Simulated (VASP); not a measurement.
# NbAu2 (P6/mmm) in VASP: further runs

The runs below take NbAu2 through relaxation of shape and atoms at fixed volume, with PBEsol.

All numbers are computed with VASP 6.6.1; they aren't measurements. Logs are shortened: lines on timing, memory, paths and dates and some standing lists are left out, and cuts for length are marked.

### Step 1. The cell of the first run

Symmetry: P6/mmm, No. 191, hexagonal system. Conventional cell: a = 4.667 Å, b = 4.667 Å, c = 2.755 Å, α = 90.00°, β = 90.00°, γ = 120.00°. Within 3.6 Å of Nb (site symmetry 6/mmm) lie 2 Nb at 2.76 Å and 12 Au at 3.03 Å. Au (site symmetry -6m2) has 5 Au at 2.69 to 2.76 Å and 6 Nb at 3.03 Å within 3.6 Å.

### Step 2. Relaxation of shape and atoms at fixed volume, PBEsol (17.33 Å³/atom)

INCAR reads:

```
  PREC = Accurate
  ENCUT = 600
  EDIFF = 1E-6
  ISMEAR = 0
  SIGMA = 0.1
  LREAL = F
  LASPH = T
  NELM = 80
  ALGO = Fast
  ISIF = 4
  LWAVE = F
  LCHARG = F
  GGA = PS
  IBRION = 2
  NSW = 50
  EDIFFG = -0.01
```

KPOINTS reads:

```
regular mesh
0
Gamma
  12 12 16
```

POSCAR reads:

```
NbAu2
1.0
    4.6672959099      0.0000000000      0.0000000000
   -2.3336479550      4.0419968250      0.0000000000
    0.0000000000      0.0000000000      2.7552554371
Nb Au
1 2
Direct
    0.0000000000      0.0000000000      0.0000000000
    0.3333333333      0.6666666667      0.5000000000
    0.6666666667      0.3333333333      0.5000000000
```

Potentials or basis: VASP PAW PBE potentials, release 64 (Nb_sv, Au).

On the command line:

```
> cat potpaw_PBE.64/Nb_sv/POTCAR potpaw_PBE.64/Au/POTCAR > POTCAR
> mpirun -np 1 vasp_std > vasp.out
```

OUTCAR:

```text
PREC = Accurate
   ENCUT = 600
   EDIFF = 1E-6
   ISMEAR = 0
   LREAL = F
   LASPH = T
   NELM = 80
   ISIF = 4
   GGA = PS
   IBRION = 2
   NSW = 50
   EDIFFG = -0.01

 ion  position               nearest neighbor table
   1  0.000  0.000  0.000-   2 3.03   3 3.03   2 3.03   3 3.03   3 3.03   3 3.03   2 3.03   2 3.03
                             3 3.03   3 3.03   2 3.03   2 3.03
   2  0.333  0.667  0.500-   3 2.69   3 2.69   3 2.69   1 3.03   1 3.03   1 3.03   1 3.03   1 3.03
                             1 3.03
   3  0.667  0.333  0.500-   2 2.69   2 2.69   2 2.69   1 3.03   1 3.03   1 3.03   1 3.03   1 3.03
                             1 3.03

  LATTYP: Found a hexagonal cell.
 ALAT       =     4.6672959099
 C/A-ratio  =     0.5903322803

  Lattice vectors:

 A1 = (   4.6672959099,   0.0000000000,   0.0000000000)
 A2 = (  -2.3336479550,   4.0419968250,   0.0000000000)
 A3 = (   0.0000000000,   0.0000000000,   2.7552554371)

Analysis of symmetry for initial positions (statically):
=====================================================================
 Subroutine PRICEL returns:
 Original cell was already a primitive cell.

 Routine SETGRP: Setting up the symmetry group for a
 hexagonal supercell.

 Subroutine GETGRP returns: Found 24 space group operations
 (whereof 24 operations were pure point group operations)
 out of a pool of 24 trial point group operations.

The static configuration has the point symmetry D_6h.

Analysis of symmetry for dynamics (positions and initial velocities):
=====================================================================
 Subroutine PRICEL returns:
 Original cell was already a primitive cell.

 Routine SETGRP: Setting up the symmetry group for a
 hexagonal supercell.

 Subroutine GETGRP returns: Found 24 space group operations
 (whereof 24 operations were pure point group operations)
 out of a pool of 24 trial point group operations.

The dynamic configuration has the point symmetry D_6h.

 Subroutine INISYM returns: Found 24 space group operations
 (whereof 24 operations are pure point group operations),
 and found     1 'primitive' translations

----------------------------------------------------------------------------------------

                                     Primitive cell

  volume of cell :      51.9784

  direct lattice vectors                    reciprocal lattice vectors
[... 90 lines left out ...]
   LREAL  =      F    real-space projection
   EDIFFG = -.1E-01   stopping-criterion for IOM
   NSW    =     50    number of steps for IOM
   IBRION =      2    ionic relax: 0-MD 1-quasi-New 2-CG
   NFREE  =      1    steps in history (QN), initial steepest desc. (CG)
   ISIF   =      4    stress and relaxation
   ISYM   =      2    0-nonsym 1-usesym 2-fastsym
   POTIM  = 0.5000    time-step for ionic-motion
   TEBEG  =    0.0;   TEEND  =   0.0 temperature during run
   PSTRESS=    0.0 pullay stress
   NELECT =      35.0000    total number of electrons
   NUPDOWN=      -1.0000    fix difference up-down
   EMIN   =  10.00;   EMAX   =-10.00  energy-range for DOS
   EFERMI =   0.00;   METHOD = LEGACY
   ISMEAR =     0;   SIGMA  =   0.10  broadening in eV -4-tet -1-fermi 0-gaus
   EFERMI_NEDOS =   21; number of points for ismear=-14 and -15
   IALGO  =     68    algorithm
   IMIX   =      4    mixing-type and parameters
     AMIX     =   0.40;   BMIX     =  1.00
     AMIX_MAG =   1.60;   BMIX_MAG =  1.00
  volume/ion in A,a.u.               =      17.33       116.92
  Fermi-wavevector in a.u.,A,eV,Ry     =   1.434905  2.711577 28.013744  2.058952
  Thomas-Fermi vector in A             =   2.554262
   LORBIT       =      0    0 simple, 1 ext, 2 COOP (PROOUT), +10 PAW based schemes
   GGA     = PS    functional components
   LHFCALC =     F    Hartree Fock is set to
   AEXX    =    0.0000 exact exchange contribution
   IVDW    =     0    specifies the selected vdW correction
   LEPSILON=     F    determine dielectric tensor
   LRPA    =     F    only Hartree local field effects (RPA)
 conjugate gradient relaxation of ions
 non-spin polarized calculation
 RMM-DIIS sequential band-by-band and
 Gauss-broadening in eV      SIGMA  =   0.10
  energy-cutoff  :      600.00
  volume of cell :       51.98
 maximum number of plane-waves:      1758
 NGX is ok and might be reduce to    40
   NGX = 19   NGY = 19   NGZ = 11

 number of electron      35.0000003 magnetization

 Free energy of the ion-electron system (eV)
  ---------------------------------------------------
  ext. energy  EPLUGINS =         0.00000000
  ---------------------------------------------------
  free energy    TOTEN  =       -19.37130307 eV

  energy without entropy =      -19.36500300  energy(sigma->0) =      -19.36815303

 E-fermi :  10.7123     XC(G=0): -12.8248

 val. band max:       10.7046759950   @ k =   0.3333   0.0833   0.5000
 cond. band min:      10.7141013438   @ k =   0.2500   0.1667   0.4375
 fundamental gap:      0.0094253488
 Fermi energy:        10.7123205998

 k-point     1 :       0.0000    0.0000    0.0000
  band No.  band energies     occupation
      1     -44.9084      2.00000
      2     -21.0497      2.00000
      3     -21.0497      2.00000
      4     -20.1307      2.00000
      5       1.0361      2.00000
      6       3.5227      2.00000
[... 565 lines left out ...]
     20      12.4444      0.00000
     21      13.0440      0.00000

 [... further k-points ...]

------------------------ aborting loop because EDIFF is reached ----------------------------------------

  FORCE on cell =-STRESS in cart. coord.  units (eV):
  Direction    XX          YY          ZZ          XY          YZ          ZX
  --------------------------------------------------------------------------------------
  -------------------------------------------------------------------------------------
  Total       -1.9496748     -1.9496748     -1.9496790      0.0000000      0.0000000      0.0000000
  in kB      -60.0965572    -60.0965572    -60.0966873      0.0000000      0.0000000      0.0000000
  external PRESSURE =     -60.0966005 kB  Pullay stress =       0.0000000 kB

 VOLUME and BASIS-vectors are now :
 -----------------------------------------------------------------------------
  energy-cutoff  :      600.00
  volume of cell :       51.98
      direct lattice vectors                 reciprocal lattice vectors
     4.667295910  0.000000000  0.000000000     0.214256824  0.123701235  0.000000000
    -2.333647955  4.041996825  0.000000000     0.000000000  0.247402470  0.000000000
     0.000000000  0.000000000  2.755255437     0.000000000  0.000000000  0.362942755

 POSITION                                       TOTAL-FORCE (eV/Angst)
 -----------------------------------------------------------------------------------
      0.00000      0.00000      0.00000        -0.000000      0.000000     -0.000000
     -0.00000      2.69466      1.37763        -0.000000      0.000000     -0.000000
      2.33365      1.34733      1.37763         0.000000      0.000000      0.000000
 -----------------------------------------------------------------------------------
    total drift:                                0.000000     -0.000000      0.000000

  FREE ENERGIE OF THE ION-ELECTRON SYSTEM (eV)
  ---------------------------------------------------
  free  energy   TOTEN  =       -19.3713030664 eV

  energy  without entropy=      -19.3650029982  energy(sigma->0) =      -19.36815303

 reached required accuracy - stopping structural energy minimisation
```

OSZICAR:

```text
N       E                     dE             d eps       ncg     rms          rms(c)
DAV:   1     0.327660808837E+03    0.32766E+03   -0.20087E+04  7182   0.184E+03
DAV:   2    -0.334346931108E+01   -0.33100E+03   -0.32205E+03  8214   0.522E+02
DAV:   3    -0.206239570357E+02   -0.17280E+02   -0.16696E+02 11328   0.959E+01
[... 17 lines left out ...]
RMM:  21    -0.193713098568E+02    0.16916E-05   -0.28449E-05  7041   0.213E-02    0.390E-02
RMM:  22    -0.193713059249E+02    0.39319E-05   -0.30549E-05  7391   0.205E-02    0.279E-02
RMM:  23    -0.193713039393E+02    0.19856E-05   -0.14233E-05  6357   0.182E-02    0.206E-02
RMM:  24    -0.193713032827E+02    0.65656E-06   -0.11494E-05  5975   0.168E-02    0.158E-02
RMM:  25    -0.193713030664E+02    0.21633E-06   -0.59943E-06  5338   0.149E-02
   1 F= -.19371303E+02 E0= -.19368153E+02  d E =-.193713E+02
```

It took 4.8 min on 1 thread of Intel Xeon Platinum 8375C at 2.90GHz (Ice Lake), shared host; peak memory 0.37 GiB.

What came out:

```yaml
Free_energy: -19.3713 eV
Pressure_after_relaxing: -6.0 GPa
Band_gap_on_the_k_mesh: zero (an odd number of electrons rules out a gap without spin polarisation)
```

Final structure:
```
CELL_PARAMETERS angstrom
4.66730 0.00000 0.00000
-2.33365 4.04200 0.00000
0.00000 0.00000 2.75526
ATOMIC_POSITIONS crystal
Nb 0.00000 0.00000 0.00000
Au 0.33333 0.66667 0.50000
Au 0.66667 0.33333 0.50000
```

Levels at points of the mesh, in eV from the Fermi level:
```csv
k point,band 16,band 17,band 18,band 19,band 20,band 21
"(0.00, 0.00, 0.00)",-2.40,-2.15,-2.15,2.61,2.65,2.65
"(0.50, 0.00, 0.00)",-2.83,-2.25,-0.72,0.50,0.62,2.63
"(0.00, 0.00, 0.50)",0.06,0.06,0.27,1.57,1.57,5.52
"(0.50, 0.00, 0.50)",-1.09,-0.95,0.42,0.78,1.17,2.47
```

Caveat: the relaxation stopped at its first step, so nothing moved; the PAW data sets were made with another functional, which shifts forces and pressure a little; spin-orbit coupling is left out, which moves the levels of the heavy elements.

### Step 3. Relaxation of shape and atoms at fixed volume, PBEsol (17.83 Å³/atom)

This run uses another cell than the first one, of 17.83 Å³/atom.

INCAR reads:

```
PREC = Accurate ; ENCUT = 600
EDIFF = 1E-6 ; ISMEAR = 0
SIGMA = 0.1 ; LREAL = False
LASPH = True ; NELM = 80
ALGO = Fast ; ISIF = 4
LWAVE = False ; LCHARG = False
GGA = PS ; IBRION = 2
NSW = 50 ; EDIFFG = -0.01
```

KPOINTS reads:

```
Automatic mesh
0
Gamma
  12 12 16
```

POSCAR reads:

```
NbAu2
1.0
    4.7121765084      0.0000000000      0.0000000000
   -2.3560882542      4.0808645634      0.0000000000
    0.0000000000      0.0000000000      2.7817499032
Nb Au
1 2
Direct
    0.0000000000      0.0000000000      0.0000000000
    0.3333333333      0.6666666667      0.5000000000
    0.6666666667      0.3333333333      0.5000000000
```

Potentials or basis: VASP PAW PBE potentials, release 64 (Nb_sv, Au).

On the command line:

```
> cat potpaw_PBE.64/Nb_sv/POTCAR potpaw_PBE.64/Au/POTCAR > POTCAR
> mpirun -np 1 vasp_std > vasp.out
```

It took 4.9 min on 1 thread of Intel Xeon Platinum 8375C at 2.90GHz (Ice Lake), shared host; peak memory 0.37 GiB.

Results (log left out):

- Free energy: -19.2924 eV
- Pressure after relaxing: -10.6 GPa
- Band gap on the k mesh: zero (an odd number of electrons rules out a gap without spin polarisation)

Final structure:
```
Nb Au
1.0
     4.71218    0.00000    0.00000
    -2.35609    4.08086    0.00000
     0.00000    0.00000    2.78175
Nb Au
1 2
Cartesian
  0.0000 0.0000 0.0000
  0.0000 2.7206 1.3909
  2.3561 1.3603 1.3909
```

Levels at points of the mesh, in eV from the Fermi level:
```
           k point  band 14  band 15  band 16  band 17  band 18  band 19  band 20  band 21
(0.00, 0.00, 0.00)    -3.26    -3.26    -2.32    -2.04    -2.04     2.51     2.56     2.56
(0.50, 0.00, 0.00)    -3.42    -3.02    -2.79    -2.16    -0.66     0.48     0.59     2.28
(0.00, 0.00, 0.50)    -3.23    -1.91     0.04     0.04     0.19     1.50     1.50     5.48
(0.50, 0.00, 0.50)    -3.06    -2.28    -1.09    -0.88     0.46     0.72     1.13     2.38
```

Caveat: the relaxation stopped at its first step, so nothing moved; the PAW data sets were made with another functional, which shifts forces and pressure a little; spin-orbit coupling is left out, which moves the levels of the heavy elements.
